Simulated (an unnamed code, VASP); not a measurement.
# Cross-check of RbBr (Fm-3m) between VASP and the unnamed code

Wanted: the spread between two codes on one cell, functional and k mesh. The cell is taken from a series of runs on this material, whose earlier steps may have relaxed, scaled, displaced or heated it; both programs get it as it stands.

Method: plane waves, with VASP 6.6.1 beside it; PBE, in the unnamed code.

**1. Set-up**

Symmetry: Fm-3m, No. 225, cubic system. The conventional cell has a = 6.912 Å, b = 6.912 Å, c = 6.912 Å, α = 90.00°, β = 90.00°, γ = 90.00°. Nearest to Rb lie 6 Br at 3.46 Å. Br has 6 Rb at 3.46 Å nearest. Farther neighbours and most contacts between anions are not listed.

**2. The unnamed code: relaxation of cell and atoms, PBE**

The unnamed code runs on its default PAW (the set named soft_2) files.

The relaxed volume is the usual yardstick between codes: in a stiff, nearly cubic crystal its relative difference is about their pressure difference at one cell divided by the bulk modulus.

input.yaml

```yaml
crystal:
  lattice:
    - [0.0, 3.4559504, 3.4559504]
    - [3.4559504, 0.0, 3.4559504]
    - [3.4559504, 3.4559504, 0.0]
  atoms:
    - { symbol: Rb, position: [0.0, 0.0, 0.0] }
    - { symbol: Br, position: [0.5, 0.5, 0.5] }
basis:
  ecutwfc: 420
  xc_grid: 2
hamiltonian:
  xc: pbe
kpoints:
  mp_grid: { grid: [7, 7, 7] }
scf:
  occupations: { method: fermi_dirac, width: 0.01 }
  max_iter: 150
output:
  forces: true
  stress: true
relax:
  f_tol: 0.01
  max_steps: 60
  cell: {}
checkpoint:
  write: "../pbe.run"
  compress: false
  write_wavefunctions: false
  write_every: 100000
```

Run with:

```sh
> dft run input.yaml --threads 1 --pin off --max-ram 2355MiB --backend cpu --events-out ev --progress --plain --runs-dir out
```

Numbers of over 12 decimals in the logs are rounded to 6 here.

Log:

```text
Engine: dft, x86_64-unknown-linux-gnu
Pseudopotentials: kind: paw
Pseudopotential: Rb, paw, valence charge 9, recommended cutoff 420 eV (normal), Rb.paw
Pseudopotential: Br, paw, valence charge 7, recommended cutoff 420 eV (normal), Br.paw
Functional definition: PBE
  parameter kappa = 0.804
  parameter beta = 0.066725
  exchange = pbe_x(kappa = kappa, mu = beta*pi^2/3)
  correlation = pbe_c(beta = beta)
Crystal: 2 atoms, lattice volume = 82.553 Å³
Basis set: ecut = 420 eV, 1639 PW (Γ), exchange–correlation on 72×72×72 points (8 copies of the dense FFT grid, shifted against one another)
Bands: 12, of which v1, the nominal top of the filled ones, is band 8 counted from 1 (7 counted from 0)
Symmetry: 48 space group operations
Space group: Fm-3m (ITA 225), of the structure as read, at distance tolerance 4.4e-5 Å
k-points: 20 of 343
Non-local potential: Rb, projectors of the file, l = 0: 3, l = 1: 2, l = 2: 2
Non-local potential: Br, projectors of the file, l = 0: 2, l = 1: 2, l = 2: 2
PAW form: soft (Blöchl's): semilocal exchange-correlation on the pseudo side does not see the compensation charge
PAW one-centre angular grid: Rb, 110 points (default); XC on 64 Gauss nodes
PAW one-centre angular grid: Br, 110 points (default); XC on 64 Gauss nodes
Initial density: superposition of atomic densities (neutral atoms: chi_scale 0, normalization atom), corrected by the library's trained network
Initial wavefunctions: pseudopotential atomic-orbital guess
Functional: x = pbe(κ = 0.804, μ = 0.219515), c = pbe(β = 0.066725)
SCF iter   1: F=—  HF=-6054.063386 eV  |F-HF|=—  |Δ(HF+E_count)|=         —  Δρ=2.23e-4  dr2=7.34e-5  ethr=1.77e-3  ⟨swp⟩=8.2  Hψ=1767  notcnv=0
preconditioner: auto → none  [insulator: Δε(μ)=4.294 eV  Ē_g=13.291 eV  σ=0.010 eV  W_gap=1.00  n_scr=14 (ndim 8)  ℏωp=15.3 eV  f_vac=0.084  D(μ)=0.00/eV (n_scr^D=0)  ε∞_Penn≈2.3]
SCF iter   2: F=—  HF=-6054.063577 eV  |F-HF|=—  |Δ(HF+E_count)|=   1.92e-4  Δρ=8.07e-5  dr2=5.74e-6  ethr=4.59e-7  ⟨swp⟩=3.1  Hψ=826  notcnv=0
SCF iter   3: F=—  HF=-6054.063597 eV  |F-HF|=—  |Δ(HF+E_count)|=   1.94e-5  Δρ=2.95e-5  dr2=4.70e-7  ethr=3.59e-8  ⟨swp⟩=2.0  Hψ=425  notcnv=0
SCF iter   4: F=—  HF=-6054.063599 eV  |F-HF|=—  |Δ(HF+E_count)|=   2.13e-6  Δρ=1.22e-5  dr2=2.20e-7  ethr=2.94e-9  ⟨swp⟩=2.0  Hψ=380  notcnv=0
iter 5 did not close the SCF: its close was put off for the readings that it lacked (scf_convergence_deferred on its scf_iter line)
SCF iter   5: F=-6054.063599 eV  HF=-6054.063599 eV  |F-HF|=8.33e-9  |Δ(HF+E_count)|=   1.21e-7  Δρ=3.28e-6  dr2=1.60e-8  ethr=1.38e-9  ⟨swp⟩=2.0  Hψ=300  notcnv=0
SCF iter   6: F=-6054.063599 eV  HF=-6054.063599 eV  |F-HF|=2.75e-10  |Δ(HF+E_count)|=   1.58e-8  Δρ=3.18e-7  dr2=1.26e-10  ethr=1.00e-10  ⟨swp⟩=2.2  Hψ=868  notcnv=0
SCF 1 converged in 6 iterations: F = -6054.063599 eV  dr2 = 1.26e-10
  greatest PAW one-centre occupation: 0.973 electrons in one spin orbital (limit 2), on the Rb atom at site 0 (counted from 0), in its partial waves of l = 0
relax step   1: F+E_penalty+E_count = -6054.06359900 eV  Δ(F+E_penalty+E_count) = +0.000e0 eV  max|allowed force component| = 2.202e-30 eV/Å  Δτ_max = 0.0000 Å  P = +0.606 GPa  Ω = 82.553 Å³  (6 SCF iters, dr2 threshold 1.00e-7 eV, accepted)
[...]
relax step   2: F+E_penalty+E_count = -6054.06824448 eV  Δ(F+E_penalty+E_count) = -4.645e-3 eV  max|allowed force component| = 2.695e-30 eV/Å  Δτ_max = 0.0000 Å  P = +0.334 GPa  Ω = 84.162 Å³  energy of the carried Pulay correction = -4.421e-5 eV  (4 SCF iters, dr2 threshold 2.00e-7 eV, accepted)
[...]
relax step   3: F+E_penalty+E_count = -6054.07046165 eV  Δ(F+E_penalty+E_count) = -2.217e-3 eV  max|allowed force component| = 8.875e-31 eV/Å  Δτ_max = 0.0000 Å  P = +0.027 GPa  Ω = 86.223 Å³  energy of the carried Pulay correction = -9.963e-5 eV  (4 SCF iters, dr2 threshold 2.00e-7 eV, accepted)
[...]
relax step   4: F+E_penalty+E_count = -6054.07054691 eV  Δ(F+E_penalty+E_count) = -8.526e-5 eV  max|allowed force component| = 1.134e-30 eV/Å  Δτ_max = 0.0000 Å  P = +0.026 GPa  Ω = 86.223 Å³  stress off target by 2.55e-2 GPa  SCF on the basis re-selected at this cell (its energy is not comparable with the rows above)  (5 SCF iters)
basis re-selected at this cell: Δ(F+E_penalty+E_count) = -8.526e-5 eV, ΔP = -0.001 GPa vs the last step (what re-selecting the basis moved, of the pressure what is left beyond the Pulay correction that the steps carried, after the strain that the cell walked since its last selection, with what the two solves' SCF thresholds leave and, on support functions, any second-order correction that the steps lacked; it is no m [...]
SCF converged after 5 iterations
Free energy (F): -6054.070547 eV
Harris-Foulkes:  -6054.070547 eV  (|F-HF|=3.00e-11)
Internal energy: -6054.070547 eV  (E = F + TS)
E sigma→0 (E₀):  -6054.070547 eV
Fermi energy:    2.879601 eV
--- Per-component energies (eV) ---
  E_band       = -115.002111
  E_kinetic    = 326.613717
  E_local      = -826.191519  (includes V_loc(G=0)·N_el)
  E_nonlocal   = 243.234715
  E_hartree    = 215.713517
  E_xc         = -395.996499
  E_vxc        = -241.593924  (∫ρ·V_xc dr)
  E_paw        = -4864.554600  (= ΣΔE_a)
  E_vpaw       = -48.492135  (= ΣTr[D̂ρ^β])
  E_aug_tail   = -0.000001  (compensation charges beyond the density's cutoff)
  E_ewald      = -752.889877
  E_smearing   = -0.000000  (= −TS)
  E_closure    = -0.000000  (closes the sum)
  Σ components = -6054.070547   (vs F -6054.070547, Δ=0.00e0)
--- Forces (eV/Å), atoms counted from 1 ---
  atom   1  Rb    -0.00000000     0.00000000    -0.00000000
  atom   2  Br     0.00000000    -0.00000000     0.00000000
  max |Σ_I F_I| component: 2.07e-30 eV/Å
--- Stress (GPa, compression-positive) ---
        0.025550      -0.000000      -0.000000
       -0.000000       0.025550      -0.000000
        0.000000      -0.000000       0.025550
  P = ⅓ Tr σ = 0.0255 GPa (0.255 kbar)
--- Relaxed structure (3 steps of the walk, 3 accepted, 1 SCFs on fresh bases) ---
  F+E_penalty+E_count = -6054.07054691 eV   max|allowed force component| = 1.134e-30 eV/Å   (the final SCF, on the basis selected at the relaxed cell)
  cell:  # Å, volume = 86.2232 Å³
    - [0, 3.506427, 3.506427]
    - [3.506427, 0, 3.506427]
    - [3.506427, 3.506427, 0]
  atoms:
    - { symbol: Rb, position: [0, 0, 0] }
    - { symbol: Br, position: [0.5, 0.5, 0.5] }
```

The job ended after 1.8 s (1 thread of AMD EPYC 9R45 (Zen 5), shared host; peak memory 0.36 GiB).

**3. VASP: relaxation of cell and atoms, PBE**

The same cell, functional, mesh and smearing now go to VASP, with its own data sets.

Lines of VASP's logs that name or quote its potential files are left out.

INCAR

```
SYSTEM = RbBr
  PREC = Accurate
  ENCUT = 600
  EDIFF = 1E-7
  ISMEAR = -1
  SIGMA = 0.01
  LREAL = .False.
  LASPH = .True.
  NELM = 100
  ALGO = Normal
  ISIF = 3
  LWAVE = .False.
  LCHARG = .False.
  GGA = PE
  IBRION = 2
  NSW = 80
  EDIFFG = -0.01
```

POSCAR

```
RbBr
1.0
    0.0000000000      3.4559504000      3.4559504000
    3.4559504000      0.0000000000      3.4559504000
    3.4559504000      3.4559504000      0.0000000000
Rb Br
1 1
Direct
    0.0000000000      0.0000000000      0.0000000000
    0.5000000000      0.5000000000      0.5000000000
```

KPOINTS

```
regular mesh
0
Gamma
  7 7 7
  0 0 0
```

Potentials, in the order of the species: Rb_sv and Br (PBE family, release 64).

Run with:

```sh
> mpirun -np 1 vasp_std > vasp.out
```

Log:

```text
[banner, memory and clock lines left out]
POSCAR found type information on POSCAR RbBr
 POSCAR found :  2 types and       2 ions
 LDA part: xc-table for (Slater+PW92), standard interpolation
 POSCAR, INCAR and KPOINTS ok, starting setup
 FFT: planning ... GRIDC
 FFT: planning ... GRID_SOFT
 FFT: planning ... GRID
 WAVECAR not read
 entering main loop
N       E                     dE             d eps       ncg     rms          rms(c)
DAV:   1     0.975222611591E+02    0.97522E+02   -0.73071E+03   480   0.127E+03
DAV:   2     0.359939645683E+00   -0.97162E+02   -0.89754E+02   668   0.198E+02
DAV:   3    -0.615965922513E+01   -0.65196E+01   -0.64958E+01   596   0.589E+01
DAV:   4    -0.633164327181E+01   -0.17198E+00   -0.17186E+00   740   0.862E+00
DAV:   5    -0.633289678263E+01   -0.12535E-02   -0.12535E-02   620   0.798E-01    0.279E+00
DAV:   6    -0.611214391421E+01    0.22075E+00   -0.35988E-01   560   0.295E+00    0.188E+00
DAV:   7    -0.609458086693E+01    0.17563E-01   -0.16536E-01   600   0.211E+00    0.935E-01
DAV:   8    -0.610658515002E+01   -0.12004E-01   -0.17177E-02   576   0.887E-01    0.101E-01
DAV:   9    -0.610743408785E+01   -0.84894E-03   -0.12559E-03   608   0.208E-01    0.691E-02
DAV:  10    -0.610787712348E+01   -0.44304E-03   -0.45936E-04   540   0.158E-01    0.117E-02
DAV:  11    -0.610789216105E+01   -0.15038E-04   -0.30094E-05   604   0.384E-02    0.992E-03
DAV:  12    -0.610789535675E+01   -0.31957E-05   -0.10699E-05   556   0.206E-02    0.290E-03
DAV:  13    -0.610789553426E+01   -0.17750E-06   -0.20046E-07   612   0.355E-03    0.133E-03
DAV:  14    -0.610789555523E+01   -0.20974E-07   -0.11862E-07   532   0.236E-03
   1 F= -.61078956E+01 E0= -.61078956E+01  d E =-.610790E+01
       N       E                     dE             d eps       ncg     rms          rms(c)
DAV:   1    -0.616342903895E+01   -0.55534E-01   -0.99642E-01   488   0.695E+00    0.106E+00
DAV:   2    -0.612363575292E+01    0.39793E-01   -0.79831E-02   604   0.193E+00    0.473E-01
DAV:   3    -0.611341794357E+01    0.10218E-01   -0.33749E-02   692   0.114E+00    0.147E-01
DAV:   4    -0.611348708865E+01   -0.69145E-04   -0.93379E-04   696   0.183E-01    0.765E-02
DAV:   5    -0.611354126378E+01   -0.54175E-04   -0.20444E-04   840   0.930E-02    0.371E-02
DAV:   6    -0.611355043948E+01   -0.91757E-05   -0.25241E-05   564   0.503E-02    0.892E-03
DAV:   7    -0.611354983004E+01    0.60944E-06   -0.16862E-06   732   0.969E-03    0.391E-03
DAV:   8    -0.611355083803E+01   -0.10080E-05   -0.30761E-07   572   0.520E-03    0.274E-04
DAV:   9    -0.611355080770E+01    0.30328E-07   -0.23305E-08   368   0.128E-03
   2 F= -.61135508E+01 E0= -.61135508E+01  d E =-.565525E-02
       N       E                     dE             d eps       ncg     rms          rms(c)
DAV:   1    -0.617944783344E+01   -0.65897E-01   -0.12741E+00   488   0.784E+00    0.120E+00
DAV:   2    -0.612828653437E+01    0.51161E-01   -0.10319E-01   612   0.218E+00    0.533E-01
DAV:   3    -0.611525195019E+01    0.13035E-01   -0.42946E-02   692   0.128E+00    0.166E-01
DAV:   4    -0.611533494474E+01   -0.82995E-04   -0.11586E-03   688   0.207E-01    0.867E-02
DAV:   5    -0.611540597886E+01   -0.71034E-04   -0.27332E-04   832   0.107E-01    0.421E-02
DAV:   6    -0.611541881470E+01   -0.12836E-04   -0.33483E-05   536   0.577E-02    0.101E-02
DAV:   7    -0.611541815655E+01    0.65816E-06   -0.23370E-06   748   0.113E-02    0.441E-03
DAV:   8    -0.611541932397E+01   -0.11674E-05   -0.39525E-07   536   0.597E-03    0.312E-04
DAV:   9    -0.611541929563E+01    0.28334E-07   -0.33037E-08   376   0.147E-03
   3 F= -.61154193E+01 E0= -.61154193E+01  d E =-.752374E-02
[... lines that VASP prints between these steps are left out, but for these:]
 reached required accuracy - stopping structural energy minimisation
```

OUTCAR, selected parts (step 3):

```text
 ion  position               nearest neighbor table
   1  0.000  0.000  0.000-   2 3.46   2 3.46   2 3.46   2 3.46   2 3.46   2 3.46
   2  0.500  0.500  0.500-   1 3.46   1 3.46   1 3.46   1 3.46   1 3.46   1 3.46

----------------------------------------------------------------------------------------

  volume of cell :      82.5529

  direct lattice vectors                    reciprocal lattice vectors
     0.000000000  3.455950400  3.455950400    -0.144678002  0.144678002  0.144678002
     3.455950400  0.000000000  3.455950400     0.144678002 -0.144678002  0.144678002
     3.455950400  3.455950400  0.000000000     0.144678002  0.144678002 -0.144678002

 Following reciprocal coordinates:
            Coordinates               Weight
  0.000000  0.000000  0.000000      1.000000
  0.142857  0.000000  0.000000      8.000000
  0.285714  0.000000  0.000000      8.000000
  0.428571  0.000000  0.000000      8.000000
  0.142857  0.142857  0.000000      6.000000
  0.285714  0.142857  0.000000     24.000000
  0.428571  0.142857  0.000000     24.000000
 -0.428571  0.142857  0.000000     24.000000
 -0.285714  0.142857  0.000000     24.000000
 -0.142857  0.142857  0.000000     12.000000
  0.285714  0.285714  0.000000      6.000000
  0.428571  0.285714  0.000000     24.000000
 -0.428571  0.285714  0.000000     24.000000
 -0.285714  0.285714  0.000000     12.000000
  0.428571  0.428571  0.000000      6.000000
 -0.428571  0.428571  0.000000     12.000000
  0.428571  0.285714  0.142857     24.000000
 -0.428571  0.285714  0.142857     48.000000
 -0.428571  0.428571  0.142857     24.000000
 -0.285714  0.428571  0.142857     24.000000
   k-points           NKPTS =     20   k-points in BZ     NKDIM =     20   number of bands    NBANDS=     12
   number of dos      NEDOS =    301   number of ions     NIONS =      2
   total plane-waves  NPLWV =  64000
   dimension x,y,z NGX =    40 NGY =   40 NGZ =   40
   dimension x,y,z NGXF=    80 NGYF=   80 NGZF=   80
   ions per type =               1   1
[...]
1     -26.5978      2.00000
      2     -14.1362      2.00000
      3     -10.6798      2.00000
      4     -10.6798      2.00000
      5     -10.6552      2.00000
      6      -2.3112      2.00000
      7      -2.0594      2.00000
      8      -2.0594      2.00000
      9       2.6957      0.00000
     10       4.7782      0.00000
     11       5.6953      0.00000
     12       5.6953      0.00000

 k-point     6 :       0.2857    0.1429    0.0000
  band No.  band energies     occupation
      1     -26.5956      2.00000
      2     -14.1394      2.00000
      3     -10.6873      2.00000
      4     -10.6851      2.00000
      5     -10.6578      2.00000
      6      -2.5410      2.00000
      7      -2.1681      2.00000
      8      -2.1365      2.00000
      9       3.4411      0.00000
     10       4.6098      0.00000
     11       6.2123      0.00000
     12       6.3295      0.00000

 k-point     7 :       0.4286    0.1429    0.0000
  band No.  band energies     occupation
      1     -26.5934      2.00000
      2     -14.1443      2.00000
      3     -10.6905      2.00000
      4     -10.6881      2.00000
      5     -10.6630      2.00000
      6      -2.7300      2.00000
      7      -2.3007      2.00000
      8      -2.2471      2.00000
      9       4.3684      0.00000
     10       4.9373      0.00000
     11       6.7661      0.00000
     12       7.1992      0.00000

 k-point     8 :      -0.4286    0.1429    0.0000
  band No.  band energies     occupation
      1     -26.5927      2.00000
      2     -14.1473      2.00000
      3     -10.7037      2.00000
      4     -10.6816      2.00000
      5     -10.6548      2.00000
      6      -2.7977      2.00000
      7      -2.3187      2.00000
      8      -2.3092      2.00000
      9       4.6880      0.00000
     10       5.3516      0.00000
     11       6.8261      0.00000
     12       7.1289      0.00000

------------------------ aborting loop because EDIFF is reached ----------------------------------------

  FORCE on cell =-STRESS in cart. coord.  units (eV):
  Direction    XX          YY          ZZ          XY          YZ          ZX
  --------------------------------------------------------------------------------------
  augment    -6.58051    -6.58051    -6.58051     0.00000     0.00000     0.00000
  -------------------------------------------------------------------------------------
  Total       -0.0155166     -0.0155166     -0.0155166      0.0000000     -0.0000000      0.0000000
  in kB       -0.2864778     -0.2864778     -0.2864778      0.0000000     -0.0000000      0.0000000
  external PRESSURE =      -0.2864778 kB  Pullay stress =       0.0000000 kB

 VOLUME and BASIS-vectors are now :
 -----------------------------------------------------------------------------
  energy-cutoff  :      600.00
  volume of cell :       86.78
      direct lattice vectors                 reciprocal lattice vectors
     0.000000000  3.513949568  3.513949568    -0.142290033  0.142290033  0.142290033
     3.513949568 -0.000000000  3.513949568     0.142290033 -0.142290033  0.142290033
     3.513949568  3.513949568 -0.000000000     0.142290033  0.142290033 -0.142290033

 POSITION                                       TOTAL-FORCE (eV/Angst)
 -----------------------------------------------------------------------------------
      0.00000      0.00000      0.00000        -0.000000     -0.000000     -0.000000
      3.51395      3.51395      3.51395         0.000000      0.000000      0.000000
 -----------------------------------------------------------------------------------
    total drift:                                0.000000     -0.000000     -0.000000

  FREE ENERGIE OF THE ION-ELECTRON SYSTEM (eV)
  ---------------------------------------------------
  free  energy   TOTEN  =        -6.1154192956 eV

  energy  without entropy=       -6.1154192956  energy(sigma->0) =       -6.11541930

 reached required accuracy - stopping structural energy minimisation

[... 12 further parts left out ...]
```

CONTCAR:

```
RbBr
   1.00000000000000
     0.0000000000000000    3.5139495678025270    3.5139495678025270
     3.5139495678025270   -0.0000000000000000    3.5139495678025270
     3.5139495678025270    3.5139495678025270   -0.0000000000000000
  Rb              Br
     1     1
Direct
     0.0000000000000000    0.0000000000000000    0.0000000000000000
     0.5000000000000000    0.5000000000000000    0.5000000000000000
```

**4. Differences**

Known differences besides the potentials themselves: the cutoff is 420 eV in the unnamed code and 600 eV in VASP; the unnamed code adds a Pulay correction to the stress that steers its cell, VASP none. Total energies have different zeros and are not compared.

Compared:

```tsv
quantity	unnamed code	VASP	difference
volume (Å³)	86.22	86.78	-0.64 %
edge a after relaxation, in the typed setting (Å)	4.959	4.970	-0.22 %
```

**5. Results**

* difference in volume (relaxation of cell and atoms, PBE): -0.64 %

The difference in volume is -0.64 % (relaxation of cell and atoms, PBE), within the 1.2 % picked in this series as the mark of a large difference, as far as the stopping tolerances let one tell. Such differences can come from data sets, numerical settings and the points named under the comparisons, not from the functional's error against experiment.

[Lines on the potential files, build, host, timing and source positions are cut from VASP's logs without a mark.]

[Logs are printed without paths, hosts, clocks, repeated set-up lines and the standing remarks that a program may print on its own settings, such as how far it seeks lower states.]

[Hosts, paths, dates, database ids (printed as entryN), source tags and the programs' standing remarks are cut or masked in the printed files.]

[VASP runs that did not converge can be left out without a line of their own.]
